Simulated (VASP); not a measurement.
# Ti2O3 (Tistarite): cell size against the level of theory, part 2 of 4

Which functional gives the lattice of Ti2O3 (Tistarite) as experiment finds it, and is a dearer one worth its cost? The start is a cell from a database of measured crystal structures.

VASP 6.6.1, plane waves and PAW; the level of theory is named at each step.

Still holding for the runs below: This run has no spin polarisation, although Ti can carry a moment. The k-mesh is coarse for a metal.

So far. Step 2 (Relaxation with LDA): It ends with a largest force of 0.010 eV/Å and a pressure of 0.02 GPa. The volume lies -4.7 % from that of the database's start, which holds the thermal and zero-point expansion of its experiment. LDA is known to overbind. The conventional cell has a = 4.997 and c = 13.795 Å.

The database entry behind the starting cell differs from later determinations by our own check (about 0.2 % off), so it need not match the best structure at ambient conditions.

## Step 3: Relaxation with PBEsol

This step: PBEsol, no spin polarisation; plane waves and PAW (Ti_sv, O) (VASP 6.6.1).

PBEsol restores the gradient expansion of exchange and is tuned for the cells of solids.

The input, INCAR:

```
SYSTEM = Ti2O3
PREC = Accurate
ENCUT = 560
EDIFF = 1E-06
NELM = 100
ISMEAR = -1
SIGMA = 0.05
LREAL = .FALSE.
ALGO = Normal
GGA = PS
NBANDS = 52
LASPH = .TRUE.
LORBIT = 11
LWAVE = .FALSE.
LCHARG = .FALSE.
KPAR = 8
IBRION = 2
NSW = 60
ISIF = 3
EDIFFG = -0.01
```

The input, POSCAR:

```
Ti2O3
1.0
    2.5745000000      1.4863882680      4.5473333333
   -2.5745000000      1.4863882680      4.5473333333
    0.0000000000     -2.9727765361      4.5473333333
Ti O
4 6
Direct
    0.3450000000      0.3450000000      0.3450000000
    0.1550000000      0.1550000000      0.1550000000
    0.6550000000      0.6550000000      0.6550000000
    0.8450000000      0.8450000000      0.8450000000
    0.5670000000      0.9330000000      0.2500000000
    0.2500000000      0.5670000000      0.9330000000
    0.9330000000      0.2500000000      0.5670000000
    0.4330000000      0.0670000000      0.7500000000
    0.7500000000      0.4330000000      0.0670000000
    0.0670000000      0.7500000000      0.4330000000
```

The input, KPOINTS:

```
Automatic mesh
0
Gamma
5 5 5
0 0 0
```

PAW data sets: Ti_sv and O (PBE family, release 64).

Run with:

```sh
$ mpirun -np 8 vasp_std
```

The program printed:

```text
[banner, memory and clock lines left out]
running    8 mpi-ranks, on    1 nodes
 distrk:  each k-point on    1 cores,    8 groups
 distr:  one band on    1 cores,    1 groups

 POSCAR found type information on POSCAR TiO
 POSCAR found :  2 types and      10 ions
 [... a notice as in an earlier step ...]

 [... a notice as in an earlier step ...]

 LDA part: xc-table for (Slater+PW92), standard interpolation
 POSCAR, INCAR and KPOINTS ok, starting setup
 FFT: planning ... GRIDC
 FFT: planning ... GRID_SOFT
 FFT: planning ... GRID
 WAVECAR not read
 entering main loop
       N       E                     dE             d eps       ncg     rms          rms(c)
DAV:   1     0.135367573320E+04    0.13537E+04   -0.43971E+04  2016   0.208E+03
DAV:   2     0.153657438682E+03   -0.12000E+04   -0.11545E+04  1976   0.632E+02
DAV:   3    -0.925710576747E+02   -0.24623E+03   -0.24085E+03  2608   0.246E+02
DAV:   4    -0.113154985416E+03   -0.20584E+02   -0.20243E+02  2936   0.730E+01
DAV:   5    -0.114413276749E+03   -0.12583E+01   -0.12522E+01  3160   0.150E+01    0.350E+01
DAV:   6    -0.947646214164E+02    0.19649E+02   -0.13300E+02  2884   0.765E+01    0.136E+01
DAV:   7    -0.945425394152E+02    0.22208E+00   -0.13233E+01  2808   0.191E+01    0.843E+00
DAV:   8    -0.944779990376E+02    0.64540E-01   -0.14033E+00  2668   0.797E+00    0.140E+00
DAV:   9    -0.944679718979E+02    0.10027E-01   -0.23798E-01  2636   0.356E+00    0.111E+00
DAV:  10    -0.944758109180E+02   -0.78390E-02   -0.33155E-02  2680   0.125E+00    0.253E-01
DAV:  11    -0.944748804240E+02    0.93049E-03   -0.60801E-03  2544   0.596E-01    0.774E-02
DAV:  12    -0.944749254580E+02   -0.45034E-04   -0.75099E-04  2908   0.152E-01    0.362E-02
DAV:  13    -0.944749196845E+02    0.57734E-05   -0.70432E-05  2808   0.421E-02    0.164E-02
DAV:  14    -0.944749192293E+02    0.45525E-06   -0.14333E-05  2372   0.240E-02    0.504E-03
DAV:  15    -0.944749195273E+02   -0.29801E-06   -0.57127E-06  2120   0.149E-02
   1 F= -.94474920E+02 E0= -.94461264E+02  d E =-.944749E+02
 curvature:   0.00 expect dE= 0.000E+00 dE for cont linesearch  0.000E+00
 trial: gam= 0.00000 g(F)=  0.242E-01 g(S)=  0.273E+00 ort = 0.000E+00 (trialstep = 0.100E+01)
 search vector abs. value=  0.298E+00
 bond charge predicted
       N       E                     dE             d eps       ncg     rms          rms(c)
DAV:   1    -0.964279325947E+02   -0.19530E+01   -0.70612E+01  2576   0.693E+01    0.126E+01
DAV:   2    -0.948232735290E+02    0.16047E+01   -0.71191E+00  2424   0.186E+01    0.551E+00
DAV:   3    -0.944545627721E+02    0.36871E+00   -0.29719E+00  2304   0.980E+00    0.169E+00
DAV:   4    -0.944772962485E+02   -0.22733E-01   -0.56843E-01  2660   0.356E+00    0.842E-01
DAV:   5    -0.944859172182E+02   -0.86210E-02   -0.15635E-02  2972   0.801E-01    0.549E-01
DAV:   6    -0.945060928187E+02   -0.20176E-01   -0.49015E-02  2568   0.927E-01    0.492E-01
DAV:   7    -0.945091298328E+02   -0.30370E-02   -0.23712E-02  2724   0.774E-01    0.105E-01
DAV:   8    -0.945093657771E+02   -0.23594E-03   -0.10694E-03  2968   0.181E-01    0.237E-02
DAV:   9    -0.945093981717E+02   -0.32395E-04   -0.14276E-04  2716   0.545E-02    0.199E-02
DAV:  10    -0.945093979938E+02    0.17794E-06   -0.20013E-05  2344   0.283E-02    0.229E-03
DAV:  11    -0.945093976445E+02    0.34921E-06   -0.32571E-07  1160   0.394E-03
   2 F= -.94509398E+02 E0= -.94494123E+02  d E =-.344781E-01
[...]
3 F= -.94561455E+02 E0= -.94546791E+02  d E =-.865350E-01
[...]
4 F= -.94594055E+02 E0= -.94577514E+02  d E =-.326005E-01
[...]
5 F= -.94601180E+02 E0= -.94583471E+02  d E =-.397250E-01
[...]
6 F= -.94601235E+02 E0= -.94583623E+02  d E =-.397808E-01
 curvature:  -0.91 expect dE=-0.185E-02 dE for cont linesearch -0.409E-06
 trial: gam= 0.04587 g(F)=  0.192E-02 g(S)=  0.115E-03 ort =-0.162E-03 (trialstep = 0.105E+01)
 search vector abs. value=  0.214E-02
 bond charge predicted
       N       E                     dE             d eps       ncg     rms          rms(c)
DAV:   1    -0.945985792719E+02    0.26560E-02   -0.60016E-01  2212   0.676E+00    0.145E-01
DAV:   2    -0.946025184609E+02   -0.39392E-02   -0.42301E-02  2128   0.117E+00    0.900E-02
DAV:   3    -0.946025077935E+02    0.10667E-04   -0.17316E-03  2872   0.222E-01    0.545E-02
DAV:   4    -0.946024265309E+02    0.81263E-04   -0.28032E-04  2428   0.111E-01    0.139E-02
DAV:   5    -0.946024325959E+02   -0.60650E-05   -0.80774E-05  2752   0.502E-02    0.907E-03
DAV:   6    -0.946024328242E+02   -0.22831E-06   -0.14294E-06  1492   0.796E-03
   7 F= -.94602433E+02 E0= -.94584960E+02  d E =-.119745E-02
 trial-energy change:   -0.001197  1 .order   -0.001199   -0.002121   -0.000276
 step:   1.2053(harm=  1.2053)  dis= 0.00412  next Energy=   -94.602455 (dE=-0.122E-02)
 reached required accuracy - stopping structural energy minimisation
```

Wall time 2.3 min (8 MPI ranks of AMD EPYC 7R43, shared host); peak memory 2.6 GiB; 18 min of CPU time.

Parts of OUTCAR (step 3):

```text
 Found     19 irreducible k-points:

   NELECT =      84.0000    total number of electrons

 E-fermi :   8.9248

 k-point     1 :       0.0000    0.0000    0.0000
  band No.  band energies     occupation
    ...
     39       4.8228      2.00000
     40       4.8416      2.00000
     41       8.0997      2.00000
     42       8.8544      1.60697
     43       8.8544      1.60697
     44       9.3943      0.00017
     45       9.3943      0.00017
     46       9.4234      0.00009
     47       9.4234      0.00009
     48       9.5209      0.00001
    ...

 k-point     2 :       0.2000    0.0000   -0.0000
  band No.  band energies     occupation
    ...
     38       4.2422      2.00000
     39       4.6186      2.00000
     40       4.6976      2.00000
     41       8.1663      2.00000
     42       8.6097      1.99634
     43       9.0109      0.30346
     44       9.3224      0.00070
     45       9.4950      0.00002
     46       9.5001      0.00002
     47       9.6556      0.00000
    ...

  Total        0.0618081      0.0618081      0.0042976      0.0000000     -0.0000000      0.0000000
  in kB        0.9713214      0.9713214      0.0675379      0.0000000     -0.0000000      0.0000000
  external PRESSURE =       0.6700602 kB  Pullay stress =       0.0000000 kB

  energy-cutoff  :      560.00
  volume of cell :      101.95
      direct lattice vectors                 reciprocal lattice vectors
     2.520271782  1.455079591  4.633484676     0.198391302  0.114541272  0.071940096
    -2.520271782  1.455079591  4.633484676    -0.198391302  0.114541272  0.071940096
    -0.000000000 -2.910159183  4.633484676     0.000000000 -0.229082543  0.071940096

 POSITION                                       TOTAL-FORCE (eV/Angst)
 -----------------------------------------------------------------------------------
     -0.00000     -0.00000      4.80373        -0.000000      0.000000     -0.004254
     -0.00000     -0.00000      2.14650        -0.000000     -0.000000      0.004254
     -0.00000     -0.00000      9.09672        -0.000000     -0.000000      0.004254
     -0.00000     -0.00000     11.75396        -0.000000      0.000000     -0.004254
     -0.94770      1.45508      8.10860        -0.009381      0.000000     -0.000000
     -0.78629     -1.54827      8.10860         0.004691     -0.008124      0.000000
      1.73398      0.09319      8.10860         0.004691      0.008124     -0.000000
      0.94770     -1.45508      5.79186         0.009381      0.000000     -0.000000
      0.78629      1.54827      5.79186        -0.004691      0.008124     -0.000000
     -1.73398     -0.09319      5.79186        -0.004691     -0.008124      0.000000
 -----------------------------------------------------------------------------------
    total drift:                                0.000000      0.000000     -0.000000

  FREE ENERGIE OF THE ION-ELECTRON SYSTEM (eV)
  ---------------------------------------------------
  free  energy   TOTEN  =       -94.6024328242 eV

  energy  without entropy=      -94.5674873170  energy(sigma->0) =      -94.58496007

 total charge
# of ion       s       p       d       tot
------------------------------------------
    1        2.188   6.228   1.926  10.341
    2        2.188   6.228   1.926  10.341
    3        2.188   6.228   1.926  10.341
    4        2.188   6.228   1.926  10.341
    5        1.555   3.501   0.000   5.056
    6        1.555   3.501   0.000   5.056
    7        1.555   3.501   0.000   5.056
    8        1.555   3.501   0.000   5.056
    9        1.555   3.501   0.000   5.056
   10        1.555   3.501   0.000   5.056
--------------------------------------------------
tot         18.079  45.917   7.702  71.699

[... 9 parts as in an earlier step ...]

[... 5 further parts left out ...]
```

CONTCAR:

```
Ti2O3
   1.00000000000000
     2.5202717815011173    1.4550795914517844    4.6334846760149775
    -2.5202717815011173    1.4550795914517844    4.6334846760149775
    -0.0000000000000000   -2.9101591830033278    4.6334846760155770
  Ti              O
     4     6
Direct
     0.3455808928393266    0.3455808928393266    0.3455808928393265
     0.1544191071606735    0.1544191071606735    0.1544191071606735
     0.6544191071606735    0.6544191071606735    0.6544191071606735
     0.8455808928393265    0.8455808928393265    0.8455808928393265
     0.5619850235881604    0.9380149764118396    0.2500000000000000
     0.2500000000000000    0.5619850235881605    0.9380149764118394
     0.9380149764118395    0.2500000000000000    0.5619850235881606
     0.4380149764118396    0.0619850235881604    0.7500000000000000
     0.7500000000000000    0.4380149764118396    0.0619850235881606
     0.0619850235881605    0.7500000000000000    0.4380149764118394
```

The PAW data sets were made with PBE, which is usual practice but a small mismatch for other functionals.

Relaxation path:

```
step  energy less that of the first step (eV)  largest force (eV/Å)  pressure (GPa)  volume (Å³)
   1                                   0.0000                0.2819           -5.88       104.41
   2                                  -0.0345                0.1323            7.96        98.71
   3                                  -0.0865                0.1414            1.53       101.14
   4                                  -0.1191                0.0962            0.65       101.59
   5                                  -0.1263                0.0698           -0.02       101.93
   6                                  -0.1263                0.0641            0.03       101.90
   7                                  -0.1275                0.0094            0.07       101.95
```

```
conventional cell, symmetrised  before   after  change
                         a (Å)   5.149   5.041  -2.1 %
                         b (Å)   5.149   5.041  -2.1 %
                         c (Å)  13.642  13.900  +1.9 %
              volume (Å³/atom)   10.44   10.20  -2.4 %
```

The atoms that moved most (Å, as changes of fractional coordinates times the final cell):

```
atom      dx      dy      dz  length
  O8   0.025   0.000   0.000   0.025
  O5  -0.025   0.000   0.000   0.025
  O7   0.013   0.022   0.000   0.025
  O6   0.013  -0.022   0.000   0.025
 O10  -0.013  -0.022   0.000   0.025
  O9  -0.013   0.022   0.000   0.025
 Ti3   0.000   0.000  -0.008   0.008
 Ti4   0.000   0.000   0.008   0.008
```

The relaxed structure:

```xyz
10
Lattice="2.5203 1.4551 4.6335 -2.5203 1.4551 4.6335 0.0000 -2.9102 4.6335" Properties=species:S:1:pos:R:3 pbc="T T T"
Ti    0.0000    0.0000    4.8037
Ti    0.0000    0.0000    2.1465
Ti    0.0000    0.0000    9.0967
Ti    0.0000    0.0000   11.7540
O    -0.9477    1.4551    8.1086
O    -0.7863   -1.5483    8.1086
O     1.7340    0.0932    8.1086
O     0.9477   -1.4551    5.7919
O     0.7863    1.5483    5.7919
O    -1.7340   -0.0932    5.7919
```

Numbers from this step:

| Item | Value |
| --- | --- |
| free energy (TOTEN) | -94.6024 eV |
| energy at zero smearing | -94.5850 eV |
| Fermi energy | 8.925 eV |
| pressure | 0.06701 GPa |
| SCF cycles over all ionic steps | 63 |

It ends at 10.20 Å³/atom, -2.4 % from the start, with 0.07 GPa left. The conventional cell has a = 5.041 and c = 13.900 Å.

## Step 4: Relaxation with r2SCAN

This step: r2SCAN, no spin polarisation; plane waves and PAW (Ti_sv, O) (VASP 6.6.1).

r2SCAN adds the kinetic-energy density, costs more than a GGA and is run with LASPH.

INCAR, as its differences from that of step 3:

```diff
@@ -9,5 +9,5 @@
 ALGO = Normal
-GGA = PS
+METAGGA = R2SCAN
+LASPH = .TRUE.
 NBANDS = 52
-LASPH = .TRUE.
 LORBIT = 11
```

POSCAR is that of step 3.

KPOINTS is that of step 3.

Run with:

```sh
$ mpirun -np 8 vasp_std
```

The program printed:

```text
[banner, memory and clock lines left out]
running    8 mpi-ranks, on    1 nodes
[...]
[... a notice as in an earlier step ...]

 [... a notice as in an earlier step ...]

 LDA part: xc-table for (None), standard interpolation
 POSCAR, INCAR and KPOINTS ok, starting setup
[...]
entering main loop
       N       E                     dE             d eps       ncg     rms          rms(c)
DAV:   1     0.136428076974E+04    0.13643E+04   -0.44825E+04  2016   0.212E+03
DAV:   2     0.113009990268E+03   -0.12513E+04   -0.12051E+04  1976   0.651E+02
DAV:   3    -0.141674587640E+03   -0.25468E+03   -0.24941E+03  2596   0.256E+02
DAV:   4    -0.164026763986E+03   -0.22352E+02   -0.21971E+02  3080   0.764E+01
[...]
DAV:  14    -0.119384604436E+03    0.24759E-05   -0.53852E-05  2760   0.423E-02    0.962E-03
DAV:  15    -0.119384607036E+03   -0.26005E-05   -0.21504E-06  1724   0.109E-02    0.413E-03
DAV:  16    -0.119384606510E+03    0.52609E-06   -0.10453E-06  1156   0.608E-03
   1 F= -.11938461E+03 E0= -.11937508E+03  d E =-.119385E+03
[... from here on, the cycles between the ionic steps are left out ...]
   2 F= -.11939420E+03 E0= -.11938438E+03  d E =-.959079E-02
   3 F= -.11939971E+03 E0= -.11939001E+03  d E =-.151037E-01
   4 F= -.11940877E+03 E0= -.11939821E+03  d E =-.906329E-02
   5 F= -.11941035E+03 E0= -.11939909E+03  d E =-.106386E-01
   6 F= -.11941037E+03 E0= -.11939917E+03  d E =-.106554E-01
   7 F= -.11941083E+03 E0= -.11939914E+03  d E =-.468829E-03
   8 F= -.11941084E+03 E0= -.11939884E+03  d E =-.472608E-03
   9 F= -.11941086E+03 E0= -.11939898E+03  d E =-.495507E-03
[...]
reached required accuracy - stopping structural energy minimisation
```

The job ended after 9.6 min (8 MPI ranks; peak memory 2.6 GiB).

Parts of OUTCAR (step 4):

```text
  Total       -0.0882959     -0.0882959     -0.0594302      0.0000000      0.0000000     -0.0000000
  in kB       -1.3633971     -1.3633971     -0.9176749      0.0000000      0.0000000     -0.0000000
  external PRESSURE =      -1.2148231 kB  Pullay stress =       0.0000000 kB

 POSITION                                       TOTAL-FORCE (eV/Angst)
 -----------------------------------------------------------------------------------
      0.00000     -0.00000      4.75620        -0.000000      0.000000     -0.004529
      0.00000     -0.00000      2.14775         0.000000     -0.000000      0.004529
      0.00000     -0.00000      9.05170         0.000000     -0.000000      0.004529
      0.00000     -0.00000     11.66015        -0.000000      0.000000     -0.004529
     -0.94654      1.47284      8.05461        -0.004126     -0.000000     -0.000000
     -0.80224     -1.55615      8.05461         0.002063     -0.003573      0.000000
      1.74879      0.08331      8.05461         0.002063      0.003573     -0.000000
      0.94654     -1.47284      5.75329         0.004126     -0.000000     -0.000000
      0.80224      1.55615      5.75329        -0.002063      0.003573     -0.000000
     -1.74879     -0.08331      5.75329        -0.002063     -0.003573      0.000000
 -----------------------------------------------------------------------------------
    total drift:                               -0.000000     -0.000000     -0.000000

  FREE ENERGIE OF THE ION-ELECTRON SYSTEM (eV)
  ---------------------------------------------------
  free  energy   TOTEN  =      -119.4108611415 eV

  energy  without entropy=     -119.3870914087  energy(sigma->0) =     -119.39897628

[... 2 parts as in an earlier step ...]

[... 2 further parts left out ...]
[key lines of the parts left out:]
E-fermi :   8.9531
```

Relaxation path:

```
step  energy less that of the first step (eV)  largest force (eV/Å)  pressure (GPa)  volume (Å³)
   1                                   0.0000                0.1784           -2.04       104.41
   2                                  -0.0096                0.0157            2.92       102.41
   3                                  -0.0151                0.0764            1.01       103.15
   4                                  -0.0242                0.0110            0.42       103.52
   5                                  -0.0257                0.0374           -0.04       103.77
   6                                  -0.0258                0.0345           -0.01       103.75
   7                                  -0.0262                0.0107           -0.09       103.76
   8                                  -0.0262                0.0081           -0.14       103.76
   9                                  -0.0263                0.0045           -0.12       103.76
```

```
conventional cell, symmetrised  before   after  change
                         a (Å)   5.149   5.102  -0.9 %
                         b (Å)   5.149   5.102  -0.9 %
                         c (Å)  13.642  13.808  +1.2 %
              volume (Å³/atom)   10.44   10.38  -0.6 %
```

The atoms that moved most (Å, as changes of fractional coordinates times the final cell):

```
atom      dx      dy      dz  length
 O10  -0.006  -0.011   0.000   0.013
  O9  -0.006   0.011   0.000   0.013
  O7   0.006   0.011   0.000   0.013
  O6   0.006  -0.011   0.000   0.013
  O8   0.013   0.000   0.000   0.013
  O5  -0.013   0.000   0.000   0.013
 Ti4   0.000   0.000  -0.008   0.008
 Ti3   0.000   0.000   0.008   0.008
```

Final coordinates:

```cif
data_structure
_symmetry_space_group_name_H-M 'P 1'
_symmetry_Int_Tables_number 1
_cell_length_a 5.4645
_cell_length_b 5.4645
_cell_length_c 5.4645
_cell_angle_alpha 55.658
_cell_angle_beta 55.658
_cell_angle_gamma 55.658
_cell_volume 103.76
loop_
_atom_site_label
_atom_site_type_symbol
_atom_site_fract_x
_atom_site_fract_y
_atom_site_fract_z
_atom_site_occupancy
Ti1 Ti 0.34446 0.34446 0.34446 1
Ti2 Ti 0.15554 0.15554 0.15554 1
Ti3 Ti 0.65554 0.65554 0.65554 1
Ti4 Ti 0.84446 0.84446 0.84446 1
O5 O 0.56448 0.93552 0.25000 1
O6 O 0.25000 0.56448 0.93552 1
O7 O 0.93552 0.25000 0.56448 1
O8 O 0.43552 0.06448 0.75000 1
O9 O 0.75000 0.43552 0.06448 1
O10 O 0.06448 0.75000 0.43552 1
```

It ends at 10.38 Å³/atom, -0.6 % from the start, with -0.12 GPa left. The conventional cell has a = 5.102 and c = 13.808 Å.

(Part 2 of 4 ends here.)

[Lines on the potential files, build, host, timing and source positions are cut from VASP's logs without a mark.]

[Logs are printed without paths, hosts, clocks, repeated set-up lines and the standing remarks that a program may print on its own settings, such as how far it seeks lower states.]

[Hosts, paths, dates, database ids (printed as entryN), source tags and the programs' standing remarks are cut or masked in the printed files.]

[A measured line is paired with the nearest computed mode of its activity, which favours agreement.]

[In band tables of VASP the shares of atoms and orbitals are scaled to a sum of 1 inside the atoms' spheres.]
